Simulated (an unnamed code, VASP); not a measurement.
# SiC (Moissanite 3C) in two plane-wave programs, part 2 of 2

One calculation is typed for both programs; each brings its own data sets. How far apart do they land? The cell is taken from a series of runs on this material, whose earlier steps may have relaxed, scaled, displaced or heated it; both programs get it as it stands.

VASP 6.6.1 and the unnamed code.

So far: Set-up; VASP: zone-centre phonons, PBE.

## (3) the unnamed code: zone-centre phonons, PBE

Level of this step: the unnamed code beside VASP: Kohn-Sham DFT, plane waves, PBE (unnamed code).

The unnamed code runs on its default PAW (the set named soft_2) files.

The same cell, functional and mesh now go to the unnamed code, which takes its cutoff from its data sets.

Input file input.yaml:

```yaml
crystal:
  lattice:
    - [0.0, 2.1680500665, 2.1680500665]
    - [2.1680500665, 0.0, 2.1680500665]
    - [2.1680500665, 2.1680500665, 0.0]
  atoms:
    - { symbol: Si, position: [0.0, 0.0, 0.0] }
    - { symbol: C, position: [0.75, 0.75, 0.75] }
kpoints:
  mp_grid: { grid: [12, 12, 12] }
hamiltonian:
  xc: pbe
scf:
  occupations: { method: fixed }
output:
  eigenvalues: true
phonons:
  method: dfpt
  qmesh: [4, 4, 4]
  temperatures: { t_max: 1000, t_step: 50 }
  qpath:
    path:
      - [[0.0, 0.0, 0.0], [-0.5, -0.5, 0.0], [-0.375, -0.375, 0.25]]
      - [[-0.375, 0.0, 0.375], [0.0, 0.0, 0.0], [0.0, 0.0, 0.5], [-0.5, -0.25, 0.25], [-0.5, -0.5, 0.0]]
    npoints: 10
```

On the command line:

```
$ dft run input.yaml --threads 4 --pin off --max-ram 16384MiB --backend cpu --events-out ev --progress --plain --runs-dir out
```

Numbers of over 12 decimals in the logs are rounded to 6 here.

Log:

```text
Warning: phonons: the dynamical matrix that this run interpolates holds no multipole term above the dipole-dipole one, and a site of this crystal is no centre of inversion, so its interpolated transverse optical and acoustic branches and sound speeds can stay off near Gamma, and the density of states and the thermodynamics with them. What a run solves at a wave vector of phonons.qpoints, Gamma apart, where the deck admits one, is free of this, and under fd what a larger phonons.supercell samples
Engine: dft, aarch64-unknown-linux-gnu
Pseudopotentials: kind: paw
Pseudopotential: Si, paw, valence charge 4, recommended cutoff 420 eV (normal), Si.paw
Pseudopotential: C, paw, valence charge 4, recommended cutoff 420 eV (normal), C.paw
Functional definition: PBE
  parameter kappa = 0.804
  parameter beta = 0.066725
  exchange = pbe_x(kappa = kappa, mu = beta*pi^2/3)
  correlation = pbe_c(beta = beta)
Crystal: 2 atoms, lattice volume = 20.382 Å³
Basis set: ecut = 420 eV, 411 PW (Γ), exchange–correlation on 48×48×48 points (8 copies of the dense FFT grid, shifted against one another)
Bands: 8, of which v1, the nominal top of the filled ones, is band 4 counted from 1 (3 counted from 0)
Symmetry: 24 space group operations
k-points: 72 of 1728 (time reversal used)
Non-local potential: Si, projectors of the file, l = 0: 2, l = 1: 2, l = 2: 2
Non-local potential: C, projectors of the file, l = 0: 2, l = 1: 2, l = 2: 1
PAW form: soft (Blöchl's): semilocal exchange-correlation on the pseudo side does not see the compensation charge
PAW one-centre angular grid: Si, 110 points (default); XC on 64 Gauss nodes
PAW one-centre angular grid: C, 110 points (default); XC on 64 Gauss nodes
Initial density: superposition of atomic densities (neutral atoms: chi_scale 0, normalization atom), corrected by the library's trained network
Initial wavefunctions: pseudopotential atomic-orbital guess
Functional: x = pbe(κ = 0.804, μ = 0.219515), c = pbe(β = 0.066725)
SCF iter   1: F=—  HF=-887.147406 eV  |F-HF|=—  |Δ(HF+E_count)|=         —  Δρ=2.13e-3  dr2=9.06e-4  ethr=1.77e-3  ⟨swp⟩=4.8  Hψ=4058  notcnv=0  defer=113
preconditioner: auto → none  [insulator: Δε(μ)=1.324 eV  Ē_g=14.180 eV  n_scr=0 (ndim 8)  ℏωp=23.3 eV  f_vac=0.000  ε∞_Penn≈3.7]
SCF iter   2: F=—  HF=-887.147398 eV  |F-HF|=—  |Δ(HF+E_count)|=   7.65e-6  Δρ=7.92e-4  dr2=7.28e-5  ethr=1.13e-5  ⟨swp⟩=2.5  Hψ=1520  notcnv=0  defer=137
SCF iter   3: F=—  HF=-887.147411 eV  |F-HF|=—  |Δ(HF+E_count)|=   1.33e-5  Δρ=3.55e-4  dr2=6.14e-6  ethr=9.11e-7  ⟨swp⟩=2.7  Hψ=861  notcnv=0  defer=90
SCF iter   4: F=—  HF=-887.147435 eV  |F-HF|=—  |Δ(HF+E_count)|=   2.40e-5  Δρ=3.85e-5  dr2=2.38e-7  ethr=7.68e-8  ⟨swp⟩=2.1  Hψ=878  notcnv=0  defer=11
SCF iter   5: F=—  HF=-887.147439 eV  |F-HF|=—  |Δ(HF+E_count)|=   3.83e-6  Δρ=2.80e-6  dr2=9.02e-10  ethr=2.97e-9  ⟨swp⟩=2.1  Hψ=858  notcnv=0
SCF iter   6: F=—  HF=-887.147439 eV  |F-HF|=—  |Δ(HF+E_count)|=   1.49e-9  Δρ=3.54e-7  dr2=1.32e-11  ethr=1.13e-11  ⟨swp⟩=2.2  Hψ=827  notcnv=0
SCF iter   7: F=-887.147439 eV  HF=-887.147439 eV  |F-HF|=5.68e-13  |Δ(HF+E_count)|=  4.05e-11  Δρ=2.68e-8  dr2=5.50e-14  ethr=1.00e-12  ⟨swp⟩=6.1  Hψ=3030  notcnv=0
SCF 1 converged in 7 iterations: F = -887.147439 eV  dr2 = 5.50e-14
  greatest PAW one-centre occupation: 0.647 electrons in one spin orbital (limit 2), on the C atom at site 1 (counted from 0), in its partial waves of l = 0
k-points: 280 of 1728 (irreducible under 4 space group operations, time reversal used)
Initial density: read from a saved state, or passed on in memory by an earlier SCF of this step, an earlier step, the calling program or the single point that the run made first
iter 1 solved again at ethr=8.63e-8 eV; its pass at ethr=3.10e-3 eV (dr2=6.90e-6 eV) is discarded
SCF iter   1: F=—  HF=-887.147440 eV  |F-HF|=—  |Δ(HF+E_count)|=         —  Δρ=2.75e-7  dr2=1.17e-11  ethr=8.63e-8  ⟨swp⟩=2.8  Hψ=22012  notcnv=0  defer=552
eigensolver tolerance schedule: the retry pair's looser diagonalisation over-reported the residual by 588888.29 of it (diagonalisation noise at an unbounded share of the residual, at the tolerance the schedule requests for it); recorded, not acted on — ethr = c·dr2/N_el stays at c = 1.0e-1
preconditioner: auto → none  [insulator: Δε(μ)=1.346 eV  Ē_g=14.186 eV  n_scr=0 (ndim 8)  ℏωp=23.3 eV  f_vac=0.000  ε∞_Penn≈3.7]
SCF iter   2: F=—  HF=-887.147439 eV  |F-HF|=—  |Δ(HF+E_count)|=   1.07e-6  Δρ=2.05e-7  dr2=9.20e-12  ethr=1.00e-12  ⟨swp⟩=5.3  Hψ=11067  notcnv=0
SCF iter   3: F=-887.147439 eV  HF=-887.147439 eV  |F-HF|=6.82e-13  |Δ(HF+E_count)|=  1.59e-12  Δρ=9.91e-8  dr2=1.84e-12  ethr=1.00e-12  ⟨swp⟩=1.0  Hψ=5600  notcnv=0
SCF 2 converged in 3 iterations: F = -887.147439 eV  dr2 = 1.84e-12
NSCF: frozen V_eff on 1 k-points
DFPT response loops at Γ: preconditioner auto → none (the input reference at scf.mixing.eps_inf says where Resta's filter doesn't serve); β = 0.50; Broyden in place of MSR1
NSCF: frozen V_eff on 72 k-points
NSCF: frozen V_eff on 163 k-points
DFPT response loops at q = (0, 0, 0) (fractional): mixed as the last ones told, above
NSCF: frozen V_eff on 1872 k-points
DFPT response loops at q = (0, 0, 0.25) (fractional): mixed as the last ones told, above
NSCF: frozen V_eff on 952 k-points
[...]
NSCF: frozen V_eff on 1020 k-points
DFPT response loops at q = (0.25, -0.5, -0.25) (fractional): preconditioner auto → none (the input reference at scf.mixing.eps_inf says where Resta's filter doesn't serve); β = 0.50; Broyden in place of MSR1
SCF converged after 7 iterations
Free energy (F): -887.147439 eV
Harris-Foulkes:  -887.147439 eV  (|F-HF|=5.68e-13)
Internal energy: -887.147439 eV  (E = F + TS)
E sigma→0 (E₀):  -887.147439 eV
Fermi energy:    9.670694 eV
--- Per-component energies (eV) ---
  E_band       = 29.909464
  E_kinetic    = 136.548740
  E_local      = -103.488686  (includes V_loc(G=0)·N_el)
  E_nonlocal   = 52.044697
  E_hartree    = 31.908899
  E_xc         = -105.775537
  E_vxc        = -109.724040  (∫ρ·V_xc dr)
  E_paw        = -612.163462  (= ΣΔE_a)
  E_vpaw       = -9.289063  (= ΣTr[D̂ρ^β])
  E_aug_tail   = 0.000015  (compensation charges beyond the density's cutoff)
  E_ewald      = -286.222106
  E_smearing   = -0.000000  (= −TS)
  E_closure    = 0.000000  (closes the sum)
  Σ components = -887.147439   (vs F -887.147439, Δ=0.00e0)
--- Band table (eV; the first three rows and the last of 72) ---
  k-point 0: bands = ["-5.8523", "9.6707", "9.6707", "9.6707", "16.0610", "17.0862", "17.0862", "17.0862"]
  k-point 1: bands = ["-5.7148", "8.9433", "9.5758", "9.5758", "16.2894", "17.2498", "17.2634", "17.2634"]
  k-point 2: bands = ["-5.3064", "7.2901", "9.3404", "9.3404", "16.1434", "17.6051", "17.6051", "18.1563"]
  k-point 71: bands = ["-0.5234", "2.6268", "4.6150", "4.9280", "14.9001", "19.2320", "19.2915", "19.5106"]
--- Phonons (Γ-DFPT): 2 representative perturbations + reference (Σ response iterations 6) ---
  ASR residual: 6.159e-6 → 0.000e0 eV/Å²; symmetrization residual: 3.453e-7 eV/Å²
  ASR residual per site (eV/Å²): 6.16e-6 6.16e-6
  Γ frequencies (cm⁻¹): 0.00 0.00 0.00 801.51 801.51 801.51
  Unit cell's response to a homogeneous field, on a k mesh of 12×12×12: 1 representative field direction (Σ response iterations 7)
  ε∞ (high-frequency dielectric tensor):
        6.916019     0.000000    -0.000000
       -0.000000     6.916019     0.000000
        0.000000    -0.000000     6.916019
  ε⁰ (static dielectric tensor): not given — the deck does not say what the cell's rigid motions are, and on a molecule in a box or a wire the rigid rotations would enter the sum over the modes at Γ. For a crystal or a slab, whose only rigid motions are the translations, set phonons.rigid_motions: translations.
  Born effective charges Z* (e; rows j = field, columns β = displacement):
    site 0:
         2.72476   -0.00000    0.00000
         0.00000    2.72476   -0.00000
         0.00000    0.00000    2.72476
    site 1:
        -2.72476    0.00000   -0.00000
        -0.00000   -2.72476    0.00000
        -0.00000   -0.00000   -2.72476
  Z* charge neutrality: 5.031e-6 e pre-enforcement
  k-mesh period / interband length: 36.8 Å / 2.10 Å = 17.48 at k = (0.0000, -0.5000, -0.5000), direct gap 4.561 eV — 14 or more, which is no proof of convergence
  optical modes at Γ without the LO–TO term, one row a degenerate level:
      ω (cm⁻¹)  modes    IR ((D/Å)²/amu)
        801.51      3            61.0782
  optical modes at Γ + LO–TO along q̂ = [1.0000, 0.0000, 0.0000]:
      ω (cm⁻¹)  modes    IR ((D/Å)²/amu)
        801.51      2            40.7188
        974.92      1            20.3594
  optical modes at Γ + LO–TO along q̂ = [0.0000, 1.0000, 0.0000]:
      ω (cm⁻¹)  modes    IR ((D/Å)²/amu)
        801.51      2            40.7188
        974.92      1            20.3594
  optical modes at Γ + LO–TO along q̂ = [0.0000, 0.0000, 1.0000]:
      ω (cm⁻¹)  modes    IR ((D/Å)²/amu)
        801.51      2            40.7188
        974.92      1            20.3594
--- Phonons (arbitrary-q DFPT): 8 irreducible q on the 4×4×4 mesh ---
  q = [0.0000, 0.0000, 0.0000] (star 1, of the zone-centre solve; hermiticity 3.47e-8, symmetrization 1.97e-15): -0.00 0.00 0.00 801.51 801.51 801.51
  q = [0.0000, 0.0000, 0.2500] (star 8, 2 solved perturbations on 936 of 1728 k-point pairs; hermiticity 1.45e-8, symmetrization 6.08e-15): 195.06 195.06 408.81 788.29 788.29 926.40
  q = [0.0000, 0.0000, -0.5000] (star 4, 2 solved perturbations on 476 of 1728 k-point pairs; hermiticity 1.59e-8, symmetrization 7.04e-15): 257.53 257.53 617.61 777.24 777.24 841.91
  q = [0.0000, 0.2500, 0.2500] (star 6, 4 solved perturbations in 1608 linear systems a pass and spin channel, the states on 510 of 1728 k-point pairs; hermiticity 1.66e-8, symmetrization 9.20e-16): 274.12 274.12 405.00 786.98 786.98 929.92
  q = [0.0000, 0.2500, -0.5000] (star 24, 4 solved perturbations in 5328 linear systems a pass and spin channel, the states on 1728 of 1728 k-point pairs; hermiticity 5.87e-9, symmetrization 2.29e-15): 324.94 402.66 546.37 773.97 780.65 865.93
  q = [0.0000, 0.2500, -0.2500] (star 12, 4 solved perturbations in 2892 linear systems a pass and spin channel, the states on 936 of 1728 k-point pairs; hermiticity 1.22e-8, symmetrization 3.30e-15): 285.80 396.64 491.80 770.06 791.35 883.41
  q = [0.0000, -0.5000, -0.5000] (star 3, 4 solved perturbations in 886 linear systems a pass and spin channel, the states on 280 of 1728 k-point pairs; hermiticity 4.78e-10, symmetrization 1.73e-15): 361.36 361.36 637.68 773.98 773.98 831.89
  q = [0.2500, -0.5000, -0.2500] (star 6, 4 solved perturbations in 1544 linear systems a pass and spin channel, the states on 510 of 1728 k-point pairs; hermiticity 9.07e-9, symmetrization 5.80e-15): 398.92 458.56 541.53 747.19 784.68 863.96
  sum rule: each row above includes the acoustic sum rule's correction from the zone centre's row sums; it moved no ω² by more than (0.37 cm⁻¹)²
  mesh force constants: q→R imaginary residual 3.79e-18; ASR residual 6.159e-6 → 0.000e0 eV/Å²; symmetrization residual 1.066e-14 eV/Å²
  interpolated dispersion: 63 rows × 6 modes
  density of states and harmonic sums: on the 24×24×24 q-mesh, interpolated from the force constants of a 4×4×4 supercell (with the dipole–dipole term)
  largest difference from the sums on the solved wave vectors: F 6.75e-3 eV, S 1.08e-5 and C_V 3.96e-6 eV/K
  zero-point energy: 0.223054 eV/cell   skipped modes (ω ≤ 0): 3   left out of the sums: 3.62e-5 of the cell's modes: C_V's classical limit lies that fraction below 3 k_B per atom; for a crystal, a wire or a layer, F and S can be off by more, and a phonons.interpolated_qmesh denser along its periods is the remedy for the sampling
```

Wall time 56 s (4 threads of Arm Neoverse V1, shared host); peak memory 0.93 GiB.

## (4) Comparison

Known differences besides the potentials themselves: fixed occupations in the unnamed code, narrow Gaussian smearing in VASP; VASP's run holds the zone centre alone; the cutoff is 420 eV in the unnamed code and 600 eV in VASP. Total energies have different zeros and are not compared.

The two programs side by side:

```csv
quantity,unnamed code,VASP,difference
ε∞ xx,6.92,6.93,-0.23 %
ε∞ yy,6.92,6.93,-0.23 %
ε∞ zz,6.92,6.93,-0.23 %
Born charge of Si1 (mean of the diagonal) (e),2.72,2.71,+0.02
Born charge of C2 (mean of the diagonal) (e),-2.72,-2.71,-0.02
optical mode 1 to 3 (cm⁻¹),801.5,801.2,+0.04 %
```

Modes are paired by rising frequency, not by their patterns, so a pair may set unlike modes beside each other; they are those without the splitting of longitudinal modes.

## (5) Results

```json
{
  "r.m.s. difference of the optical zone-centre modes, each program's sorted by frequency (zone-centre phonons, PBE)": "0.28 cm⁻¹"
}
```

The r.m.s. difference of the optical zone-centre modes, each program's sorted by frequency is 0.28 cm⁻¹ (zone-centre phonons, PBE). Such differences can come from data sets, numerical settings and the points named under the comparisons, not from the functional's error against experiment.

[Lines on the potential files, build, host, timing and source positions are cut from VASP's logs without a mark.]

[Logs are printed without paths, hosts, clocks, repeated set-up lines and the standing remarks that a program may print on its own settings, such as how far it seeks lower states.]

[Hosts, paths, dates, database ids (printed as entryN), source tags and the programs' standing remarks are cut or masked in the printed files.]

[VASP runs that did not converge can be left out without a line of their own.]
